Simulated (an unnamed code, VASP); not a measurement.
# Cross-check of H between VASP and the unnamed code, part 2 of 2

Aim: how closely do two programs agree when they are given the same cell, functional and k mesh? The cell is taken from a series of runs on this material, whose earlier steps may have relaxed, scaled, displaced or heated it; both programs get it as it stands.

VASP 6.6.1 and the unnamed code.

So far: Set-up; the unnamed code: zone-centre phonons, PBEsol.

## Step 3: VASP: zone-centre phonons, PBEsol

Level of this step: PBEsol; plane waves and PAW (H) (VASP).

The same cell, functional, mesh and smearing now go to VASP, with its own data sets.

Lines of VASP's logs that name or quote its potential files are left out.

INCAR

```
SYSTEM = H
PREC = Accurate
ENCUT = 500
EDIFF = 1E-08
NELM = 120
ISMEAR = -1
SIGMA = 0.1
LREAL = .FALSE.
ALGO = Normal
GGA = PS
NBANDS = 7
LORBIT = 11
LWAVE = .FALSE.
LCHARG = .FALSE.
ISIF = 2
IBRION = 8
LASPH = .TRUE.
GGA_COMPAT = .FALSE.
EFERMI = MIDGAP
```

POSCAR

```
H
1.0
   -1.7769725979      1.7769725979      2.2412524953
    1.7769725979     -1.7769725979      2.2412524953
    1.7769725979      1.7769725979     -2.2412524953
H
2
Direct
    0.9153141962      0.9153141962      0.0000000000
    0.0846858038      0.0846858038      0.0000000000
```

KPOINTS

```
Automatic mesh
0
Gamma
14 14 14
0 0 0
```

Potentials, in the order of the species: H (PBE family, release 64).

Command:

```bash
> mpirun -np 1 vasp_std
```

Numbers of over 12 decimals in the logs are rounded to 6 here.

Log:

```text
[banner, memory and clock lines left out]
running    1 mpi-ranks, on    1 nodes
 distrk:  each k-point on    1 cores,    1 groups
 distr:  one band on    1 cores,    1 groups

 POSCAR found type information on POSCAR H
 POSCAR found :  1 types and       2 ions
|                                                                             |
|               ----> ADVICE to this user running VASP <----                  |
|                                                                             |
|     You enforced a specific xc type in the INCAR file but a different       |
|     [... a line on the potential file left out ...]
|     I HOPE YOU KNOW WHAT YOU ARE DOING!                                     |
|                                                                             |

 LDA part: xc-table for (Slater+PW92), standard interpolation
 POSCAR, INCAR and KPOINTS ok, starting setup
 FFT: planning ... GRIDC
 FFT: planning ... GRID_SOFT
 FFT: planning ... GRID
 WAVECAR not read
 entering main loop
       N       E                     dE             d eps       ncg     rms          rms(c)
DAV:   1    -0.669727110159E+01   -0.66973E+01   -0.41561E+02  3423   0.170E+02
DAV:   2    -0.704851345654E+01   -0.35124E+00   -0.35124E+00  4543   0.115E+01
DAV:   3    -0.704905489217E+01   -0.54144E-03   -0.54144E-03  3766   0.439E-01
DAV:   4    -0.704905580758E+01   -0.91540E-06   -0.91540E-06  5054   0.192E-02
DAV:   5    -0.704905580847E+01   -0.89626E-09   -0.89626E-09  3808   0.383E-04    0.419E+00
DAV:   6    -0.668467665744E+01    0.36438E+00   -0.20507E-01  3521   0.154E+00    0.227E+00
DAV:   7    -0.652190723345E+01    0.16277E+00   -0.39037E-01  3570   0.225E+00    0.254E-01
DAV:   8    -0.652726730819E+01   -0.53601E-02   -0.65697E-03  3703   0.317E-01    0.117E-01
DAV:   9    -0.652693635738E+01    0.33095E-03   -0.10434E-03  4214   0.139E-01    0.128E-02
DAV:  10    -0.652694827511E+01   -0.11918E-04   -0.13926E-05  3822   0.237E-02    0.336E-03
DAV:  11    -0.652695328705E+01   -0.50119E-05   -0.52832E-06  3731   0.132E-02    0.414E-04
DAV:  12    -0.652695328425E+01    0.27944E-08   -0.84995E-08  4389   0.193E-03
   1 F= -.65269533E+01 E0= -.65269533E+01  d E =-.326726E-20
 Linear response reoptimize wavefunctions to high precision
DAV:   1    -0.652695330902E+01   -0.24772E-07   -0.20602E-08  3654   0.913E-04
DAV:   2    -0.652695330903E+01   -0.67502E-11   -0.67118E-11  4431   0.499E-05
 Linear response DOF=           2
 Linear response progress:
  Degree of freedom:   1/  2
       N       E                     dE             d eps       ncg     rms          rms(c)
RMM:   1    -0.155949254960E-01   -0.15595E-01   -0.11304E-02 17551   0.502E-01
RMM:   2    -0.156333666397E-01   -0.38441E-04   -0.59880E-05 15981   0.326E-02    0.940E-02
RMM:   3    -0.158216947135E-01   -0.18833E-03   -0.15175E-05 17903   0.174E-02    0.550E-02
RMM:   4    -0.162704520737E-01   -0.44876E-03   -0.28274E-05 16270   0.242E-02    0.239E-03
RMM:   5    -0.162477817260E-01    0.22670E-04   -0.29873E-07 16623   0.329E-03    0.307E-04
RMM:   6    -0.162436456230E-01    0.41361E-05   -0.19123E-08 17929   0.106E-03    0.179E-04
RMM:   7    -0.162437593823E-01   -0.11376E-06   -0.13148E-09 17653   0.254E-04    0.268E-05
RMM:   8    -0.162438504015E-01   -0.91019E-07   -0.83793E-11 17886   0.790E-05    0.644E-06
RMM:   9    -0.162438605005E-01   -0.10099E-07    0.47682E-12 18693   0.838E-06    0.591E-07
RMM:  10    -0.162438667931E-01   -0.62926E-08    0.36110E-13 17527   0.167E-06    0.234E-07
 first order change of Fermi-energy  -0.45723E-04
 force on displaced ion       1 direction 1 :  -0.032   0.000  -0.000
 Linear response progress:
  Degree of freedom:   2/  2
       N       E                     dE             d eps       ncg     rms          rms(c)
RMM:   1    -0.184432750631E-01   -0.18443E-01   -0.10532E-02  5555   0.552E-01
RMM:   2    -0.184802569443E-01   -0.36982E-04   -0.51321E-05  5280   0.381E-02    0.195E-01
RMM:   3    -0.184406203795E-01    0.39637E-04   -0.11946E-04  5401   0.496E-02    0.101E-01
RMM:   4    -0.191104652739E-01   -0.66984E-03   -0.12999E-04  5296   0.524E-02    0.903E-03
RMM:   5    -0.190965083339E-01    0.13957E-04   -0.17439E-06  5382   0.666E-03    0.141E-03
RMM:   6    -0.190929957487E-01    0.35126E-05   -0.30678E-08  5622   0.103E-03    0.726E-04
RMM:   7    -0.190871801010E-01    0.58156E-05   -0.38632E-08  5331   0.123E-03    0.115E-04
RMM:   8    -0.190864814825E-01    0.69862E-06   -0.84418E-10  5824   0.175E-04    0.337E-05
RMM:   9    -0.190864736480E-01    0.78346E-08   -0.17236E-11  5720   0.313E-05    0.384E-06
 first order change of Fermi-energy  -0.12634E+01
 force on displaced ion       1 direction 3 :   0.000   0.000 -32.952
 Linear response finished
```

OUTCAR, selected parts (step 3):

```text
ion  position               nearest neighbor table
   1  0.915  0.915  0.000-   2 0.76
   2  0.085  0.085  0.000-   1 0.76

  LATTYP: Found a body centered tetragonal cell.
 ALAT       =     3.5539451958
 C/A-ratio  =     1.2612757777

 Subroutine GETGRP returns: Found 16 space group operations
 (whereof 16 operations were pure point group operations)

The static configuration has the point symmetry D_4h.

 Found    244 irreducible k-points:

   k-points           NKPTS =    244   k-points in BZ     NKDIM =    244   number of bands    NBANDS=      7

   dimension x,y,z NGX =    28 NGY =   28 NGZ =   28
   dimension x,y,z NGXF=    56 NGYF=   56 NGZF=   56

   ENCUT  =  500.0 eV  36.75 Ry    6.06 a.u.   6.14  6.14  6.14*2*pi/ulx,y,z

   NELECT =       2.0000    total number of electrons

 k-points in reciprocal lattice and weights: Automatic mesh
   0.00000000  0.00000000  0.00000000       0.000
   0.07142857  0.00000000  0.00000000       0.003
   0.14285714  0.00000000 -0.00000000       0.003
   0.21428571  0.00000000 -0.00000000       0.003
   0.28571429  0.00000000  0.00000000       0.003
   0.35714286  0.00000000  0.00000000       0.003
   0.42857143  0.00000000 -0.00000000       0.003
   0.50000000  0.00000000 -0.00000000       0.001
   0.07142857  0.07142857 -0.00000000       0.003
[...]
-0.42857143 -0.42857143  0.42857143       0.001
   0.50000000  0.50000000  0.50000000       0.000

 average (electrostatic) potential at core
       1 -39.8048       2 -39.8048

  Total       -0.0331637     -0.0331637     -0.0352902      0.0000000     -0.0000000      0.0000000
  in kB       -1.8769881     -1.8769881     -1.9973422      0.0000000     -0.0000000      0.0000000
  external PRESSURE =      -1.9171061 kB  Pullay stress =       0.0000000 kB

  energy-cutoff  :      500.00
  volume of cell :       28.31
      direct lattice vectors                 reciprocal lattice vectors
    -1.776972598  1.776972598  2.241252495     0.000000000  0.281377440  0.223089545
     1.776972598 -1.776972598  2.241252495     0.281377440  0.000000000  0.223089545
     1.776972598  1.776972598 -2.241252495     0.281377440  0.281377440  0.000000000

 POSITION                                       TOTAL-FORCE (eV/Angst)
 -----------------------------------------------------------------------------------
      0.00000      0.00000      4.10290        -0.000000     -0.000000     -0.007323
      0.00000      0.00000      0.37960         0.000000      0.000000      0.007323
 -----------------------------------------------------------------------------------
    total drift:                               -0.000000      0.000000      0.000000

 Eigenvectors and eigenvalues of the dynamical matrix
 ----------------------------------------------------

   1 f  =  126.913374 THz   797.420247 2PiTHz 4233.374479 cm-1   524.871305 meV
             X         Y         Z           dx          dy          dz
      0.000000  0.000000  4.102900     0.000000    0.000000    0.707107
      0.000000  0.000000  0.379605     0.000000    0.000000   -0.707107

   2 f  =    3.957320 THz    24.864575 2PiTHz  132.001987 cm-1    16.366153 meV
             X         Y         Z           dx          dy          dz
      0.000000  0.000000  4.102900     0.000000   -0.707107    0.000000
      0.000000  0.000000  0.379605     0.000000    0.707107    0.000000

   3 f  =    3.957320 THz    24.864575 2PiTHz  132.001987 cm-1    16.366153 meV
             X         Y         Z           dx          dy          dz
      0.000000  0.000000  4.102900    -0.707107    0.000000    0.000000
      0.000000  0.000000  0.379605     0.707107    0.000000    0.000000

   4 f  =    0.000000 THz     0.000003 2PiTHz    0.000014 cm-1     0.000002 meV
             X         Y         Z           dx          dy          dz
      0.000000  0.000000  4.102900     0.000000   -0.707107    0.000000
      0.000000  0.000000  0.379605     0.000000   -0.707107    0.000000

   5 f  =    0.000000 THz     0.000000 2PiTHz    0.000000 cm-1     0.000000 meV
             X         Y         Z           dx          dy          dz
      0.000000  0.000000  4.102900     0.707107    0.000000    0.000000
      0.000000  0.000000  0.379605     0.707107    0.000000    0.000000

   6 f  =    0.000000 THz     0.000000 2PiTHz    0.000000 cm-1     0.000000 meV
             X         Y         Z           dx          dy          dz
      0.000000  0.000000  4.102900     0.000000    0.000000    0.707107
      0.000000  0.000000  0.379605     0.000000    0.000000    0.707107

 ELASTIC MODULI CONTR FROM IONIC RELAXATION (kBar)
 Direction    XX          YY          ZZ          XY          YZ          ZX
 --------------------------------------------------------------------------------
 XX          -0.0003     -0.0003     -0.5702      0.0000      0.0000      0.0000
 YY          -0.0003     -0.0003     -0.5702      0.0000      0.0000      0.0000
 ZZ          -0.5702     -0.5702  -1067.8322      0.0000      0.0000      0.0000
 XY           0.0000      0.0000      0.0000      0.0000      0.0000      0.0000
 YZ           0.0000      0.0000      0.0000      0.0000     -2.2424      0.0000
 ZX           0.0000      0.0000      0.0000      0.0000      0.0000     -2.3257
 --------------------------------------------------------------------------------
```

## Step 4: Differences

Known differences besides the potentials themselves: VASP's run holds the zone centre alone; the data sets hold 16 valence electrons in the unnamed code (on its default PAW (the set named soft_2) files) and 2 in VASP; the cutoff is 420 eV in the unnamed code and 500 eV in VASP. Total energies have different zeros and are not compared.

Compared:

```
                  quantity  unnamed   VASP  difference
optical mode 1 to 2 (cm⁻¹)   152.6   132.0    +15.61 %
     optical mode 3 (cm⁻¹)  4227.8  4233.4     -0.13 %
```

Modes are paired by rising frequency, not by their patterns, so a pair may set unlike modes beside each other; they are those without the splitting of longitudinal modes.

## Step 5: Results

* r.m.s. difference of the optical zone-centre modes, each program's sorted by frequency (zone-centre phonons, PBEsol): 17 cm⁻¹
* difference in optical mode 1 to 2 (zone-centre phonons, PBEsol): +15.6 %

In words: The r.m.s. difference of the optical zone-centre modes, each program's sorted by frequency is 17 cm⁻¹ (zone-centre phonons, PBEsol). The data sets hold unlike numbers of valence electrons (16 in the unnamed code and 2 in VASP), so part of the differences may come from the potentials. Among the rows given in per cent, the largest difference of the zone-centre phonons, PBEsol pair is in optical mode 1 to 2, +15.6 %. What causes the difference of the zone-centre phonons, PBEsol pair stays open here. How closely two codes agree says nothing of how well the functional describes the real material.

[Lines on the potential files, build, host, timing and source positions are cut from VASP's logs without a mark.]

[Logs are printed without paths, hosts, clocks, repeated set-up lines and the standing remarks that a program may print on its own settings, such as how far it seeks lower states.]

[Hosts, paths, dates, database ids (printed as entryN), source tags and the programs' standing remarks are cut or masked in the printed files.]

[VASP runs that did not converge can be left out without a line of their own.]
